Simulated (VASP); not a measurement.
# Sc7SnF24 (a cell with a defect) in VASP: electric field gradients with PBE

Aim: the electric field gradients of Sc7SnF24 (a cell with a defect) with PBE.

The COD entry that gives the cell may itself be a prediction, so a difference from it is no test against experiment.

Everything below comes from runs of VASP 6.6.1. Logs are shortened: lines on timing, memory, paths and dates and some standing lists are left out, and cuts for length are marked.

## 1. The crystal as given

The cell holds a defect, 32 atoms: a = 7.668 Å, b = 7.668 Å, c = 7.668 Å, α = 86.31°, β = 86.31°, γ = 86.31°.

## 2. Electric field gradients, PBE

File INCAR:

```
PREC = Accurate ; ENCUT = 520
EDIFF = 1E-8 ; ISMEAR = -1
SIGMA = 0.01 ; LREAL = Auto
LASPH = T ; NELM = 100
ALGO = Fast ; ISIF = 2
LWAVE = F ; LCHARG = F
GGA = PE ; LEFG = T
NELECT = 258.0 ; NBANDS = 152
```

File KPOINTS:

```
Automatic mesh
0
Gamma
  3 3 3
```

File POSCAR:

```
Sc7SnF24
1.0
   -5.2444407498     -3.0278792786      4.7030700000
    5.2444407498     -3.0278792786      4.7030700000
    0.0000000000      6.0557585572      4.7030700000
Sn Sc F
1 7 24
Direct
    0.5000000000      0.5000000000      0.5000000000
    0.0000000000      0.0000000000      0.5000000000
    0.0000000000      0.5000000000      0.0000000000
    0.5000000000      0.0000000000      0.0000000000
    0.0000000000      0.0000000000      0.0000000000
    0.5000000000      0.5000000000      0.0000000000
    0.5000000000      0.0000000000      0.5000000000
    0.0000000000      0.5000000000      0.5000000000
    0.4488500000      0.2500000000      0.5511500000
    0.9488500000      0.7500000000      0.5511500000
    0.9488500000      0.2500000000      0.0511500000
    0.4488500000      0.7500000000      0.0511500000
    0.5511500000      0.4488500000      0.2500000000
    0.0511500000      0.9488500000      0.2500000000
    0.0511500000      0.4488500000      0.7500000000
    0.5511500000      0.9488500000      0.7500000000
    0.2500000000      0.5511500000      0.4488500000
    0.7500000000      0.0511500000      0.4488500000
    0.7500000000      0.5511500000      0.9488500000
    0.2500000000      0.0511500000      0.9488500000
    0.5511500000      0.7500000000      0.4488500000
    0.0511500000      0.2500000000      0.4488500000
    0.0511500000      0.7500000000      0.9488500000
    0.5511500000      0.2500000000      0.9488500000
    0.4488500000      0.5511500000      0.7500000000
    0.9488500000      0.0511500000      0.7500000000
    0.9488500000      0.5511500000      0.2500000000
    0.4488500000      0.0511500000      0.2500000000
    0.7500000000      0.4488500000      0.5511500000
    0.2500000000      0.9488500000      0.5511500000
    0.2500000000      0.4488500000      0.0511500000
    0.7500000000      0.9488500000      0.0511500000
```

Potentials or basis: VASP PAW PBE potentials, release 64 (Sn_d, Sc_sv, F).

Launch:

```bash
$ cat potpaw_PBE.64/Sn_d/POTCAR potpaw_PBE.64/Sc_sv/POTCAR potpaw_PBE.64/F/POTCAR > POTCAR
$ mpirun -np 1 vasp_std > vasp.out
```

OUTCAR:

```text
PREC = Accurate
   ENCUT = 520
   EDIFF = 1E-8
   ISMEAR = -1
   LREAL = Auto
   LASPH = T
   NELM = 100
   ISIF = 2
   GGA = PE
   NELECT = 258.0

 ion  position               nearest neighbor table
   1  0.500  0.500  0.500-  13 1.99  25 1.99  21 1.99   9 1.99  17 1.99  29 1.99
   2  0.000  0.000  0.500-  14 1.99  26 1.99  22 1.99  10 1.99  18 1.99  30 1.99
   3  0.000  0.500  0.000-  15 1.99  27 1.99  23 1.99  11 1.99  19 1.99  31 1.99
   4  0.500  0.000  0.000-  16 1.99  28 1.99  24 1.99  12 1.99  20 1.99  32 1.99
   5  0.000  0.000  0.000-  14 1.99  26 1.99  20 1.99  32 1.99  11 1.99  23 1.99
   6  0.500  0.500  0.000-  13 1.99  25 1.99  19 1.99  31 1.99  12 1.99  24 1.99
   7  0.500  0.000  0.500-  16 1.99  28 1.99  18 1.99  30 1.99   9 1.99  21 1.99
   8  0.000  0.500  0.500-  15 1.99  27 1.99  17 1.99  29 1.99  10 1.99  22 1.99
   9  0.449  0.250  0.551-   1 1.99   7 1.99
  10  0.949  0.750  0.551-   2 1.99   8 1.99
  11  0.949  0.250  0.051-   3 1.99   5 1.99
  12  0.449  0.750  0.051-   4 1.99   6 1.99
  13  0.551  0.449  0.250-   1 1.99   6 1.99
  14  0.051  0.949  0.250-   2 1.99   5 1.99
[... 16 lines left out ...]
  31  0.250  0.449  0.051-   6 1.99   3 1.99
  32  0.750  0.949  0.051-   5 1.99   4 1.99

  LATTYP: Found a trigonal (rhomboedric) cell.
 ALAT       =     7.6675340970
 COS(alpha) =     0.0643424416

  Lattice vectors:

 A1 = (  -5.2444407498,  -3.0278792786,   4.7030700000)
 A2 = (   5.2444407498,  -3.0278792786,   4.7030700000)
 A3 = (   0.0000000000,   6.0557585572,   4.7030700000)

Analysis of symmetry for initial positions (statically):
=====================================================================
 Subroutine PRICEL returns:
 Original cell was already a primitive cell.

 Routine SETGRP: Setting up the symmetry group for a
 trigonal (rhombohedral) supercell.

 Subroutine GETGRP returns: Found  6 space group operations
 (whereof  6 operations were pure point group operations)
 out of a pool of 12 trial point group operations.

The static configuration has the point symmetry S_6 .

Analysis of symmetry for dynamics (positions and initial velocities):
=====================================================================
 Subroutine PRICEL returns:
 Original cell was already a primitive cell.

 Routine SETGRP: Setting up the symmetry group for a
 trigonal (rhombohedral) supercell.

 Subroutine GETGRP returns: Found  6 space group operations
 (whereof  6 operations were pure point group operations)
 out of a pool of 12 trial point group operations.

The dynamic configuration has the point symmetry S_6 .

 Subroutine INISYM returns: Found  6 space group operations
 (whereof  6 operations are pure point group operations),
 and found     1 'primitive' translations

----------------------------------------------------------------------------------------

                                     Primitive cell

  volume of cell :     448.0953

  direct lattice vectors                    reciprocal lattice vectors
    -5.244440750 -3.027879279  4.703070000    -0.095339050 -0.055044026  0.070875690
     5.244440750 -3.027879279  4.703070000     0.095339050 -0.055044026  0.070875690
     0.000000000  6.055758557  4.703070000     0.000000000  0.110088053  0.070875690

  length of vectors
     7.667534097  7.667534097  7.667534097     0.130930298  0.130930298  0.130930298

  position of ions in fractional coordinates (direct lattice)
     0.500000000  0.500000000  0.500000000
     0.000000000  0.000000000  0.500000000
     0.000000000  0.500000000  0.000000000
     0.500000000  0.000000000  0.000000000
     0.000000000  0.000000000  0.000000000
     0.500000000  0.500000000  0.000000000
[... 24 lines left out ...]
     0.250000000  0.448850000  0.051150000
     0.750000000  0.948850000  0.051150000

  ion indices of the primitive-cell ions
   primitive index   ion index
                 1           1
                 2           2
                 3           3
[... 88 lines left out ...]
   ISIF   =      2    stress and relaxation
   ISYM   =      2    0-nonsym 1-usesym 2-fastsym
   POTIM  = 0.5000    time-step for ionic-motion
   TEBEG  =    0.0;   TEEND  =   0.0 temperature during run
   PSTRESS=    0.0 pullay stress
   NELECT =     258.0000    total number of electrons
   NUPDOWN=      -1.0000    fix difference up-down
   EMIN   =  10.00;   EMAX   =-10.00  energy-range for DOS
   EFERMI =   0.00;   METHOD = LEGACY
   ISMEAR =    -1;   SIGMA  =   0.01  broadening in eV -4-tet -1-fermi 0-gaus
   EFERMI_NEDOS =   21; number of points for ismear=-14 and -15
   IALGO  =     68    algorithm
   IMIX   =      4    mixing-type and parameters
     AMIX     =   0.40;   BMIX     =  1.00
     AMIX_MAG =   1.60;   BMIX_MAG =  1.00
  volume/ion in A,a.u.               =      14.00        94.50
  Fermi-wavevector in a.u.,A,eV,Ry     =   1.361940  2.573693 25.237176  1.854880
  Thomas-Fermi vector in A             =   2.488473
   LORBIT       =      0    0 simple, 1 ext, 2 COOP (PROOUT), +10 PAW based schemes
   GGA     = PE    functional components
   LHFCALC =     F    Hartree Fock is set to
   AEXX    =    0.0000 exact exchange contribution
   IVDW    =     0    specifies the selected vdW correction
   LEPSILON=     F    determine dielectric tensor
   LRPA    =     F    only Hartree local field effects (RPA)
 non-spin polarized calculation
 RMM-DIIS sequential band-by-band and
  energy-cutoff  :      520.00
  volume of cell :      448.10
 maximum number of plane-waves:     12076
 NGX is ok and might be reduce to    60
   NGX = 29   NGY = 29   NGZ = 29

 number of electron     258.0000393 magnetization

 Free energy of the ion-electron system (eV)
  ---------------------------------------------------
  ext. energy  EPLUGINS =         0.00000000
  ---------------------------------------------------
  free energy    TOTEN  =      -211.09853587 eV

  energy without entropy =     -211.09853587  energy(sigma->0) =     -211.09853587

 E-fermi :  -1.8265     XC(G=0):  -9.0359

 val. band max:       -2.1541507478   @ k =   0.3333   0.0000   0.0000
 cond. band min:       2.0082808905   @ k =   0.0000   0.0000   0.0000
 fundamental gap:      4.1624316384
 Fermi energy:        -1.8265004829

 k-point     1 :       0.0000    0.0000    0.0000
  band No.  band energies     occupation
      1     -48.3743      2.00000
      2     -48.3742      2.00000
      3     -48.3742      2.00000
      4     -47.7536      2.00000
      5     -47.7535      2.00000
      6     -47.7535      2.00000
[... 853 lines left out ...]
    140       5.2188      0.00000
    141       5.2321      0.00000
 [bands above 141 left out]

------------------------ aborting loop because EDIFF is reached ----------------------------------------

  FORCE on cell =-STRESS in cart. coord.  units (eV):
  Direction    XX          YY          ZZ          XY          YZ          ZX
  --------------------------------------------------------------------------------------
  -------------------------------------------------------------------------------------
  Total       17.5026962     17.5026962     15.9550544      0.0000001      0.0000000      0.0000000
  in kB       62.5813754     62.5813754     57.0477392      0.0000002      0.0000000      0.0000000
  external PRESSURE =      60.7368300 kB  Pullay stress =       0.0000000 kB

 VOLUME and BASIS-vectors are now :
 -----------------------------------------------------------------------------
  energy-cutoff  :      520.00
  volume of cell :      448.10
      direct lattice vectors                 reciprocal lattice vectors
    -5.244440750 -3.027879279  4.703070000    -0.095339050 -0.055044026  0.070875690
     5.244440750 -3.027879279  4.703070000     0.095339050 -0.055044026  0.070875690
     0.000000000  6.055758557  4.703070000     0.000000000  0.110088053  0.070875690

 POSITION                                       TOTAL-FORCE (eV/Angst)
 -----------------------------------------------------------------------------------
      0.00000      0.00000      7.05461        -0.000000     -0.000000      0.000000
      0.00000      3.02788      2.35154        -0.000000     -0.000000      0.000000
      2.62222     -1.51394      2.35154        -0.000000     -0.000000      0.000000
     -2.62222     -1.51394      2.35154        -0.000000     -0.000000      0.000000
      0.00000      0.00000      0.00000        -0.000000     -0.000000      0.000000
      0.00000     -3.02788      4.70307        -0.000000     -0.000000      0.000000
[... 24 lines left out ...]
      1.04286     -1.80628      3.52730        -0.379649      0.102526      0.256402
      1.04286     -4.83416      8.23037        -0.048729      0.362193     -0.094397
 -----------------------------------------------------------------------------------
    total drift:                               -0.000000     -0.000000     -0.000000

  FREE ENERGIE OF THE ION-ELECTRON SYSTEM (eV)
  ---------------------------------------------------
  free  energy   TOTEN  =      -211.0985358726 eV

  energy  without entropy=     -211.0985358726  energy(sigma->0) =     -211.09853587

 Electric field gradients (V/A^2)
---------------------------------------------------------------------
 ion       V_xx      V_yy      V_zz      V_xy      V_xz      V_yz
---------------------------------------------------------------------
   1       9.749     9.749   -19.498     0.000     0.000     0.000
   2       6.686     2.419    -9.105    -1.354    -1.052    -3.202
   3       4.658     4.447    -9.105     2.525    -2.247     2.512
   4       2.313     6.792    -9.105    -1.171     3.299     0.690
   5       4.567     4.567    -9.133     0.000    -0.000     0.000
   6      -2.819    12.443    -9.624    -8.036    -5.953    14.509
[... 24 lines left out ...]
  31       5.551    -7.560     2.009    17.622   -34.662   -15.652
  32       8.519    -9.986     1.466    16.354   -32.081   -18.634
---------------------------------------------------------------------

 Electric field gradients after diagonalization (V/A^2)
 (convention: |V_zz| > |V_xx| > |V_yy|)
----------------------------------------------------------------------
 ion       V_xx      V_yy      V_zz     asymmetry (V_yy - V_xx)/ V_zz
----------------------------------------------------------------------
   1       9.749     9.749   -19.498       0.000
   2       7.080     2.965   -10.046       0.410
   3       7.080     2.965   -10.046       0.410
   4       7.080     2.965   -10.046       0.410
   5       4.567     4.567    -9.133       0.000
   6     -17.085    -6.266    23.351       0.463
[... 24 lines left out ...]
  31     -30.968   -17.436    48.404       0.280
  32     -28.255   -19.522    47.778       0.183
----------------------------------------------------------------------

           NMR quadrupolar parameters

 Cq : quadrupolar parameter    Cq=e*Q*V_zz/h
 eta: asymmetry parameters     (V_yy - V_xx)/ V_zz
 Q  : nuclear electric quadrupole moment in mb (millibarn)
----------------------------------------------------------------------
 ion       Cq(MHz)       eta       Q (mb)
----------------------------------------------------------------------
   1      -0.047       0.000       1.000
   2      -0.024       0.410       1.000
   3      -0.024       0.410       1.000
   4      -0.024       0.410       1.000
   5      -0.022       0.000       1.000
   6       0.056       0.463       1.000
[... 24 lines left out ...]
  31       0.117       0.280       1.000
  32       0.116       0.183       1.000
----------------------------------------------------------------------
```

It took 8.5 min on 1 thread of Intel Xeon 6975P-C (Granite Rapids), shared host; peak memory 0.64 GiB.

What came out:

* Free energy: -211.0985 eV
* Largest force: 1.126 eV/Å
* Band gap on the k mesh: 4.16 eV, indirect (least direct gap 4.17 eV)

Forces on the atoms (eV/Å):
```
Sn   0.000  0.000  0.000
Sc   0.000  0.000  0.000
Sc   0.000  0.000  0.000
Sc   0.000  0.000  0.000
Sc   0.000  0.000  0.000
Sc   0.000  0.000  0.000
Sc   0.000  0.000  0.000
Sc   0.000  0.000  0.000
F    0.903 -0.101  0.665
F   -0.101  0.380 -0.256
F    0.289  0.223  0.094
F   -0.131  0.441 -0.197
F   -0.364  0.832  0.665
F   -0.338  0.139  0.094
F   -0.317 -0.335 -0.197
F   -0.279 -0.278 -0.256
F   -0.539 -0.732  0.665
F    0.448 -0.107 -0.197
F    0.380 -0.103 -0.256
F    0.049 -0.362  0.094
F   -0.903  0.101 -0.665
F    0.101 -0.380  0.256
F   -0.289 -0.223 -0.094
F    0.131 -0.441  0.197
F    0.364 -0.832 -0.665
F    0.338 -0.139 -0.094
F    0.317  0.335  0.197
F    0.279  0.278  0.256
F    0.539  0.732 -0.665
F   -0.448  0.107  0.197
F   -0.380  0.103  0.256
F   -0.049  0.362 -0.094
```

Levels at points of the mesh, in eV from the valence-band top:
```csv
k point,band 127,band 128,band 129,band 130,band 131,band 132
"(0.00, 0.00, 0.00)",-0.11,-0.01,-0.01,4.16,6.51,6.51
```

Electric field gradients, principal values (V/Å²):
```csv
atom,Vxx,Vyy,Vzz
1 Sn,9.749,9.749,-19.498
2 Sc,2.965,7.080,-10.046
3 Sc,2.965,7.080,-10.046
4 Sc,2.965,7.080,-10.046
5 Sc,4.567,4.567,-9.133
6 Sc,-6.266,-17.085,23.351
7 Sc,-6.266,-17.085,23.351
8 Sc,-6.266,-17.085,23.351
9 F,-60.865,-73.987,134.852
10 F,-17.436,-30.968,48.404
11 F,-19.522,-28.255,47.778
12 F,-18.138,-30.074,48.212
13 F,-60.865,-73.987,134.852
14 F,-19.522,-28.255,47.778
15 F,-18.138,-30.074,48.212
16 F,-17.436,-30.968,48.404
17 F,-60.865,-73.987,134.852
18 F,-18.138,-30.074,48.212
19 F,-17.436,-30.968,48.404
20 F,-19.522,-28.255,47.778
21 F,-60.865,-73.987,134.852
22 F,-17.436,-30.968,48.404
23 F,-19.522,-28.255,47.778
24 F,-18.138,-30.074,48.212
25 F,-60.865,-73.987,134.852
26 F,-19.522,-28.255,47.778
27 F,-18.138,-30.074,48.212
28 F,-17.436,-30.968,48.404
29 F,-60.865,-73.987,134.852
30 F,-18.138,-30.074,48.212
31 F,-17.436,-30.968,48.404
32 F,-19.522,-28.255,47.778
```

Caveat: the cell carries a net charge on a neutralising background, which shifts energy and pressure; the cell is charged against a uniform background, so pressure and absolute levels hang on convention; spin-orbit coupling is left out, which moves the levels of the heavy elements.
